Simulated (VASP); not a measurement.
# Lattice of NbB2 across functionals and dispersion corrections, part 2 of 3

How close do the usual functionals, with and without dispersion, come to the cell of NbB2? LASPH is on for some levels and off for others; the table marks which. The start is a cell from a database of measured crystal structures.

VASP 6.6.1, plane waves and PAW; the level of theory is named at each step.

Still holding for the runs below: This run has no spin polarisation. Its electron count is odd, so without a moment it is a metal by construction.

So far. Step 2 (Relaxation with PBEsol): It ends with forces that vanish by symmetry and a pressure of -0.04 GPa. The volume lies -0.4 % from that of the database's start, which holds the thermal and zero-point expansion of its experiment. The conventional cell has a = 3.095 and c = 3.287 Å.

### 3. Relaxation with LDA

This step: LDA; plane waves and PAW (Nb_sv, B) (VASP 6.6.1).

LDA, the lowest rung, knows the local density alone.

File INCAR:

```
SYSTEM = NbB2
PREC = Accurate
ENCUT = 520
EDIFF = 1E-06
NELM = 100
ISMEAR = -1
SIGMA = 0.05
LREAL = .FALSE.
ALGO = Normal
GGA = CA
NBANDS = 15
LORBIT = 11
LWAVE = .FALSE.
LCHARG = .FALSE.
KPAR = 2
IBRION = 2
NSW = 60
ISIF = 3
EDIFFG = -0.01
```

File POSCAR:

```
NbB2
1.0
    3.1100000000      0.0000000000      0.0000000000
   -1.5550000000      2.6933390058      0.0000000000
    0.0000000000      0.0000000000      3.2700000000
Nb B
1 2
Direct
    0.0000000000      0.0000000000      0.0000000000
    0.3333333333      0.6666666667      0.5000000000
    0.6666666667      0.3333333333      0.5000000000
```

File KPOINTS:

```
Automatic mesh
0
Gamma
10 10 8
0 0 0
```

The projector-augmented-wave data sets are Nb_sv and B (PBE family, release 64).

Started as:

```sh
mpirun -np 2 vasp_std
```

The program printed:

```text
[banner, memory and clock lines left out]
running    2 mpi-ranks, on    1 nodes
 distrk:  each k-point on    1 cores,    2 groups
 distr:  one band on    1 cores,    1 groups

 POSCAR found type information on POSCAR NbB
 POSCAR found :  2 types and       3 ions
 [... a notice as in an earlier step ...]

 LDA part: xc-table for (Slater(with rela. corr.)+CA(PZ))
 , standard interpolation
 POSCAR, INCAR and KPOINTS ok, starting setup
 FFT: planning ... GRIDC
 FFT: planning ... GRID_SOFT
 FFT: planning ... GRID
 WAVECAR not read
 entering main loop
       N       E                     dE             d eps       ncg     rms          rms(c)
DAV:   1     0.137896280963E+03    0.13790E+03   -0.98850E+03  2100   0.125E+03
DAV:   2    -0.253387876669E+02   -0.16324E+03   -0.15869E+03  2590   0.421E+02
DAV:   3    -0.314550700502E+02   -0.61163E+01   -0.60127E+01  3369   0.701E+01
DAV:   4    -0.317182912564E+02   -0.26322E+00   -0.26289E+00  2816   0.135E+01
DAV:   5    -0.317250068118E+02   -0.67156E-02   -0.67141E-02  3405   0.192E+00    0.122E+01
DAV:   6    -0.283331036183E+02    0.33919E+01   -0.13773E+01  3451   0.285E+01    0.292E+00
DAV:   7    -0.283536793971E+02   -0.20576E-01   -0.48843E-01  2488   0.638E+00    0.197E+00
DAV:   8    -0.283514855287E+02    0.21939E-02   -0.66335E-02  3838   0.223E+00    0.332E-01
DAV:   9    -0.283509581097E+02    0.52742E-03   -0.57131E-03  3256   0.726E-01    0.123E-01
DAV:  10    -0.283508333281E+02    0.12478E-03   -0.59346E-04  2784   0.242E-01    0.279E-02
DAV:  11    -0.283508334420E+02   -0.11392E-06   -0.35927E-05  3115   0.650E-02    0.124E-02
DAV:  12    -0.283508323352E+02    0.11069E-05   -0.32509E-06  2534   0.145E-02    0.182E-03
DAV:  13    -0.283508324171E+02   -0.81943E-07   -0.47171E-07  1519   0.882E-03
   1 F= -.28350832E+02 E0= -.28345863E+02  d E =-.283508E+02
 curvature:   0.00 expect dE= 0.000E+00 dE for cont linesearch  0.000E+00
 trial: gam= 0.00000 g(F)=  0.719E-49 g(S)=  0.555E-01 ort = 0.000E+00 (trialstep = 0.100E+01)
 search vector abs. value=  0.555E-01
 bond charge predicted
       N       E                     dE             d eps       ncg     rms          rms(c)
DAV:   1    -0.286774650232E+02   -0.32663E+00   -0.10668E+01  2541   0.449E+01    0.492E+00
DAV:   2    -0.283772969275E+02    0.30017E+00   -0.11913E+00  2788   0.142E+01    0.151E+00
DAV:   3    -0.283330216488E+02    0.44275E-01   -0.15260E-01  3767   0.356E+00    0.617E-01
DAV:   4    -0.283344915189E+02   -0.14699E-02   -0.22543E-02  3559   0.101E+00    0.415E-01
DAV:   5    -0.283390662955E+02   -0.45748E-02   -0.14912E-02  3961   0.931E-01    0.177E-01
DAV:   6    -0.283389190767E+02    0.14722E-03   -0.59224E-04  2780   0.275E-01    0.879E-02
DAV:   7    -0.283388958986E+02    0.23178E-04   -0.23888E-04  3287   0.149E-01    0.132E-02
DAV:   8    -0.283388969831E+02   -0.10845E-05   -0.90651E-06  2545   0.283E-02    0.647E-03
DAV:   9    -0.283388966916E+02    0.29152E-06   -0.10958E-06  1668   0.142E-02
   2 F= -.28338897E+02 E0= -.28334156E+02  d E =0.119357E-01
[...]
3 F= -.28362610E+02 E0= -.28357769E+02  d E =-.117773E-01
[...]
4 F= -.28362609E+02 E0= -.28357770E+02  d E =-.117762E-01
[...]
5 F= -.28363559E+02 E0= -.28358717E+02  d E =-.950721E-03
 trial-energy change:   -0.000951  1 .order   -0.000958   -0.001652   -0.000264
 step:   1.0599(harm=  1.0533)  dis= 0.00000  next Energy=   -28.363585 (dE=-0.977E-03)
 bond charge predicted
       N       E                     dE             d eps       ncg     rms          rms(c)
DAV:   1    -0.283636764918E+02   -0.11709E-03   -0.54556E-03  2394   0.756E-01    0.608E-02
DAV:   2    -0.283636073836E+02    0.69108E-04   -0.21986E-04  2527   0.144E-01    0.290E-02
DAV:   3    -0.283635850412E+02    0.22342E-04   -0.63166E-05  3427   0.675E-02    0.475E-03
DAV:   4    -0.283635851430E+02   -0.10187E-06   -0.19510E-06  2207   0.112E-02
   6 F= -.28363585E+02 E0= -.28358734E+02  d E =-.976562E-03
 curvature:  -0.55 expect dE=-0.585E-05 dE for cont linesearch -0.741E-07
 trial: gam=-0.01885 g(F)=  0.165E-49 g(S)=  0.107E-04 ort = 0.162E-04 (trialstep = 0.920E+00)
 search vector abs. value=  0.108E-04
 reached required accuracy - stopping structural energy minimisation
```

The job ended after 15 s (2 MPI ranks of Intel Xeon 6975P-C (Granite Rapids), shared host; peak memory 0.28 GiB; 29 s of CPU time).

From OUTCAR (step 3):

```text
The static configuration has the point symmetry D_6h.

 Found     70 irreducible k-points:

   NELECT =      19.0000    total number of electrons

 E-fermi :  12.6673

 k-point     1 :       0.0000    0.0000    0.0000
  band No.  band energies     occupation
    ...
      5      -1.6090      2.00000
      6       8.2369      2.00000
      7       8.2369      2.00000
      8       8.2868      2.00000
      9       9.5839      2.00000
     10      13.9945      0.00000
     11      13.9945      0.00000
     12      15.9380      0.00000
     13      15.9380      0.00000
     14      17.0373      0.00000
    ...

 k-point     2 :       0.1000   -0.0000    0.0000
  band No.  band energies     occupation
    ...
      5      -1.4004      2.00000
      6       7.7462      2.00000
      7       8.3025      2.00000
      8       8.4429      2.00000
      9       9.2310      2.00000
     10      13.8911      0.00000
     11      14.4989      0.00000
     12      14.8363      0.00000
     13      15.1180      0.00000
     14      17.9557      0.00000
    ...

  Total        0.0154067      0.0154067      0.0137851      0.0000000      0.0000000      0.0000000
  in kB        0.9185579      0.9185579      0.8218775      0.0000000      0.0000000      0.0000000
  external PRESSURE =       0.8863311 kB  Pullay stress =       0.0000000 kB

  energy-cutoff  :      520.00
  volume of cell :       26.87
      direct lattice vectors                 reciprocal lattice vectors
     3.077491106  0.000000000 -0.000000000     0.324940013  0.187604204  0.000000000
    -1.538745553  2.665185478  0.000000000     0.000000000  0.375208408  0.000000000
     0.000000000 -0.000000000  3.276352617     0.000000000 -0.000000000  0.305217453

 POSITION                                       TOTAL-FORCE (eV/Angst)
 -----------------------------------------------------------------------------------
     -1.53875      2.66519      0.00000         0.000000      0.000000     -0.000000
     -0.00000      1.77679      1.63818         0.000000      0.000000      0.000000
      1.53875      0.88840      1.63818        -0.000000     -0.000000     -0.000000
 -----------------------------------------------------------------------------------
    total drift:                               -0.000000      0.000000      0.000000

  FREE ENERGIE OF THE ION-ELECTRON SYSTEM (eV)
  ---------------------------------------------------
  free  energy   TOTEN  =       -28.3635851430 eV

  energy  without entropy=      -28.3538825708  energy(sigma->0) =      -28.35873386

 total charge
# of ion       s       p       d       tot
------------------------------------------
    1        2.156   6.062   2.608  10.826
    2        0.662   1.328   0.000   1.989
    3        0.662   1.328   0.000   1.989
--------------------------------------------------
tot          3.480   8.717   2.608  14.804

[... 8 parts as in an earlier step ...]

[... 5 further parts left out ...]
```

CONTCAR:

```
NbB2
   1.00000000000000
     3.0774911064528974    0.0000000000000000   -0.0000000000000000
    -1.5387455532264487    2.6651854781383340    0.0000000000000000
     0.0000000000000000   -0.0000000000000000    3.2763526170885471
  Nb              B
     1     2
Direct
     0.0000000000000000    1.0000000000000000    0.0000000000000000
     0.3333333332999970    0.6666666667000030    0.5000000000000000
     0.6666666667000030    0.3333333332999970    0.5000000000000000
```

The PAW data sets were made with PBE, though LDA sets exist; this is a small mismatch.

Step by step:

| step | energy less that of the first step (eV) | largest force (eV/Å) | pressure (GPa) | volume (Å³) |
| --- | --- | --- | --- | --- |
| 1 | 0.0000 | 0.0000 | -5.90 | 27.39 |
| 2 | 0.0119 | 0.0000 | 10.11 | 26.08 |
| 3 | -0.0118 | 0.0000 | 0.35 | 26.84 |
| 4 | -0.0118 | 0.0000 | 0.44 | 26.83 |
| 5 | -0.0127 | 0.0000 | 0.13 | 26.87 |
| 6 | -0.0128 | 0.0000 | 0.09 | 26.87 |

| conventional cell, symmetrised | before | after | change |
| --- | --- | --- | --- |
| a (Å) | 3.110 | 3.077 | -1.0 % |
| b (Å) | 3.110 | 3.077 | -1.0 % |
| c (Å) | 3.270 | 3.276 | +0.2 % |
| volume (Å³/atom) | 9.13 | 8.96 | -1.9 % |

Final coordinates:

```
Nb B
1.0
     3.07749    0.00000    0.00000
    -1.53875    2.66519    0.00000
     0.00000    0.00000    3.27635
Nb B
1 2
Direct
  0.00000 0.00000 0.00000
  0.33333 0.66667 0.50000
  0.66667 0.33333 0.50000
```

Numbers from this step:

```yaml
free_energy_toten: -28.36 eV
energy_at_zero_smearing: -28.36 eV
fermi_energy: 12.67 eV
pressure: 0.08863 GPa
scf_cycles_over_all_ionic_steps: 44
```

It ends at 8.958 Å³/atom, -1.9 % from the start, with 0.09 GPa left. The conventional cell has a = 3.077 and c = 3.276 Å.

### 4. Relaxation with PBE

This step: PBE; plane waves and PAW (Nb_sv, B) (VASP 6.6.1).

PBE, the usual starting point, adds the gradient of the density.

INCAR, as its differences from that of step 3:

```diff
@@ -9,3 +9,3 @@
 ALGO = Normal
-GGA = CA
+GGA = PE
 NBANDS = 15
```

POSCAR is that of step 3.

KPOINTS is that of step 3.

Started as:

```sh
mpirun -np 2 vasp_std
```

The program printed:

```text
[banner, memory and clock lines left out]
running    2 mpi-ranks, on    1 nodes
[...]
LDA part: xc-table for (Slater+PW92), standard interpolation
 POSCAR, INCAR and KPOINTS ok, starting setup
[...]
entering main loop
       N       E                     dE             d eps       ncg     rms          rms(c)
DAV:   1     0.140841144739E+03    0.14084E+03   -0.98940E+03  2100   0.125E+03
DAV:   2    -0.227196904515E+02   -0.16356E+03   -0.15904E+03  2590   0.422E+02
DAV:   3    -0.288483532024E+02   -0.61287E+01   -0.60246E+01  3369   0.702E+01
DAV:   4    -0.291136446046E+02   -0.26529E+00   -0.26497E+00  2795   0.135E+01
[...]
DAV:  10    -0.258184802521E+02    0.12213E-03   -0.62276E-04  2735   0.249E-01    0.328E-02
DAV:  11    -0.258184827178E+02   -0.24657E-05   -0.43551E-05  3114   0.672E-02    0.145E-02
DAV:  12    -0.258184819538E+02    0.76399E-06   -0.29589E-06  2433   0.137E-02
   1 F= -.25818482E+02 E0= -.25813565E+02  d E =-.258185E+02
[... from here on, the cycles between the ionic steps are left out ...]
   2 F= -.25818999E+02 E0= -.25813933E+02  d E =-.516886E-03
   3 F= -.25826858E+02 E0= -.25821911E+02  d E =-.837613E-02
   4 F= -.25828864E+02 E0= -.25823868E+02  d E =-.200555E-02
   5 F= -.25828875E+02 E0= -.25823871E+02  d E =-.201700E-02
[...]
reached required accuracy - stopping structural energy minimisation
```

Elapsed: 15 s, on 2 MPI ranks; peak memory 0.29 GiB.

From OUTCAR (step 4):

```text
  Total        0.0131377      0.0131377      0.0213448      0.0000000      0.0000000      0.0000000
  in kB        0.7570119      0.7570119      1.2299174      0.0000000      0.0000000      0.0000000
  external PRESSURE =       0.9146471 kB  Pullay stress =       0.0000000 kB

 POSITION                                       TOTAL-FORCE (eV/Angst)
 -----------------------------------------------------------------------------------
      0.00000      0.00000      0.00000         0.000000      0.000000     -0.000000
     -0.00000      1.79422      1.66224        -0.000000      0.000000     -0.000000
      1.55384      0.89711      1.66224         0.000000      0.000000      0.000000
 -----------------------------------------------------------------------------------
    total drift:                               -0.000000      0.000000     -0.000000

  FREE ENERGIE OF THE ION-ELECTRON SYSTEM (eV)
  ---------------------------------------------------
  free  energy   TOTEN  =       -25.8288750838 eV

  energy  without entropy=      -25.8188675711  energy(sigma->0) =      -25.82387133

[... 2 parts as in an earlier step ...]

[... 2 further parts left out ...]
[key lines of the parts left out:]
E-fermi :  12.4343
```

The steps of the relaxation:

| step | energy less that of the first step (eV) | largest force (eV/Å) | pressure (GPa) | volume (Å³) |
| --- | --- | --- | --- | --- |
| 1 | 0.0000 | 0.0000 | 4.26 | 27.39 |
| 2 | -0.0005 | 0.0000 | -5.50 | 28.36 |
| 3 | -0.0084 | 0.0000 | -0.83 | 27.88 |
| 4 | -0.0104 | 0.0000 | 0.01 | 27.81 |
| 5 | -0.0104 | 0.0000 | 0.09 | 27.81 |

| conventional cell, symmetrised | before | after | change |
| --- | --- | --- | --- |
| a (Å) | 3.110 | 3.108 | -0.1 % |
| b (Å) | 3.110 | 3.108 | -0.1 % |
| c (Å) | 3.270 | 3.324 | +1.7 % |
| volume (Å³/atom) | 9.13 | 9.27 | +1.5 % |

The relaxed structure:

```xyz
3
Lattice="3.1077 0.0000 0.0000 -1.5538 2.6913 0.0000 0.0000 0.0000 3.3245" Properties=species:S:1:pos:R:3 pbc="T T T"
Nb    0.0000    0.0000    0.0000
B     0.0000    1.7942    1.6622
B     1.5538    0.8971    1.6622
```

It ends at 9.268 Å³/atom, +1.5 % from the start, with 0.09 GPa left. The conventional cell has a = 3.108 and c = 3.324 Å.

### 5. Relaxation with r2SCAN

This step: r2SCAN; plane waves and PAW (Nb_sv, B) (VASP 6.6.1).

r2SCAN adds the kinetic-energy density, costs more than a GGA and is run with LASPH.

INCAR, as its differences from that of step 4:

```diff
@@ -9,3 +9,4 @@
 ALGO = Normal
-GGA = PE
+METAGGA = R2SCAN
+LASPH = .TRUE.
 NBANDS = 15
```

POSCAR is that of step 4.

KPOINTS is that of step 4.

Started as:

```sh
mpirun -np 2 vasp_std
```

The program printed:

```text
[banner, memory and clock lines left out]
running    2 mpi-ranks, on    1 nodes
[...]
[... a notice as in an earlier step ...]

 LDA part: xc-table for (None), standard interpolation
 POSCAR, INCAR and KPOINTS ok, starting setup
[...]
entering main loop
       N       E                     dE             d eps       ncg     rms          rms(c)
DAV:   1     0.124618325443E+03    0.12462E+03   -0.10146E+04  2100   0.128E+03
DAV:   2    -0.441635089984E+02   -0.16878E+03   -0.16399E+03  2611   0.436E+02
DAV:   3    -0.508202247835E+02   -0.66567E+01   -0.65370E+01  3434   0.736E+01
DAV:   4    -0.511207012892E+02   -0.30048E+00   -0.29987E+00  2784   0.144E+01
[...]
DAV:  11    -0.417912200231E+02   -0.80421E-05   -0.25134E-05  2779   0.496E-02    0.171E-02
DAV:  12    -0.417912182163E+02    0.18068E-05   -0.34414E-06  2442   0.208E-02    0.795E-03
DAV:  13    -0.417912187202E+02   -0.50394E-06   -0.68986E-07  1561   0.102E-02
   1 F= -.41791219E+02 E0= -.41786516E+02  d E =-.417912E+02
[... from here on, the cycles between the ionic steps are left out ...]
   2 F= -.41795128E+02 E0= -.41790373E+02  d E =-.390934E-02
   3 F= -.41797707E+02 E0= -.41793018E+02  d E =-.648865E-02
   4 F= -.41799442E+02 E0= -.41794703E+02  d E =-.173485E-02
   5 F= -.41799541E+02 E0= -.41794821E+02  d E =-.183320E-02
[...]
reached required accuracy - stopping structural energy minimisation
```

The job ended after 61 s (2 MPI ranks; peak memory 0.3 GiB).

OUTCAR, selected parts (step 5):

```text
  Total        0.0114449      0.0114449      0.0215716      0.0000000     -0.0000000      0.0000000
  in kB        0.6627046      0.6627046      1.2490806      0.0000000     -0.0000000      0.0000000
  external PRESSURE =       0.8581632 kB  Pullay stress =       0.0000000 kB

 POSITION                                       TOTAL-FORCE (eV/Angst)
 -----------------------------------------------------------------------------------
      0.00000      0.00000      0.00000        -0.000000     -0.000000      0.000000
     -0.00000      1.79075      1.66055         0.000000      0.000000     -0.000000
      1.55083      0.89537      1.66055        -0.000000     -0.000000      0.000000
 -----------------------------------------------------------------------------------
    total drift:                               -0.000000      0.000000      0.000000

  FREE ENERGIE OF THE ION-ELECTRON SYSTEM (eV)
  ---------------------------------------------------
  free  energy   TOTEN  =       -41.7995405745 eV

  energy  without entropy=      -41.7901010534  energy(sigma->0) =      -41.79482081

[... 2 parts as in an earlier step ...]

[... 2 further parts left out ...]
[key lines of the parts left out:]
E-fermi :  12.6271
```

The steps of the relaxation:

| step | energy less that of the first step (eV) | largest force (eV/Å) | pressure (GPa) | volume (Å³) |
| --- | --- | --- | --- | --- |
| 1 | 0.0000 | 0.0000 | 2.83 | 27.39 |
| 2 | -0.0039 | 0.0000 | -3.77 | 28.03 |
| 3 | -0.0065 | 0.0000 | -1.29 | 27.78 |
| 4 | -0.0082 | 0.0000 | 0.43 | 27.64 |
| 5 | -0.0083 | 0.0000 | 0.09 | 27.67 |

| conventional cell, symmetrised | before | after | change |
| --- | --- | --- | --- |
| a (Å) | 3.110 | 3.102 | -0.3 % |
| b (Å) | 3.110 | 3.102 | -0.3 % |
| c (Å) | 3.270 | 3.321 | +1.6 % |
| volume (Å³/atom) | 9.13 | 9.22 | +1.0 % |

The relaxed structure:

```xyz
3
Lattice="3.1017 0.0000 0.0000 -1.5508 2.6861 0.0000 0.0000 0.0000 3.3211" Properties=species:S:1:pos:R:3 pbc="T T T"
Nb    0.0000    0.0000    0.0000
B     0.0000    1.7907    1.6606
B     1.5508    0.8954    1.6606
```

It ends at 9.223 Å³/atom, +1.0 % from the start, with 0.09 GPa left. The conventional cell has a = 3.102 and c = 3.321 Å.

(Continued in part 3 of 3.)

[Lines on the potential files, build, host, timing and source positions are cut from VASP's logs without a mark.]

[Logs are printed without paths, hosts, clocks, repeated set-up lines and the standing remarks that a program may print on its own settings, such as how far it seeks lower states.]

[Hosts, paths, dates, database ids (printed as entryN), source tags and the programs' standing remarks are cut or masked in the printed files.]

[A measured line is paired with the nearest computed mode of its activity, which favours agreement.]

[In band tables of VASP the shares of atoms and orbitals are scaled to a sum of 1 inside the atoms' spheres.]
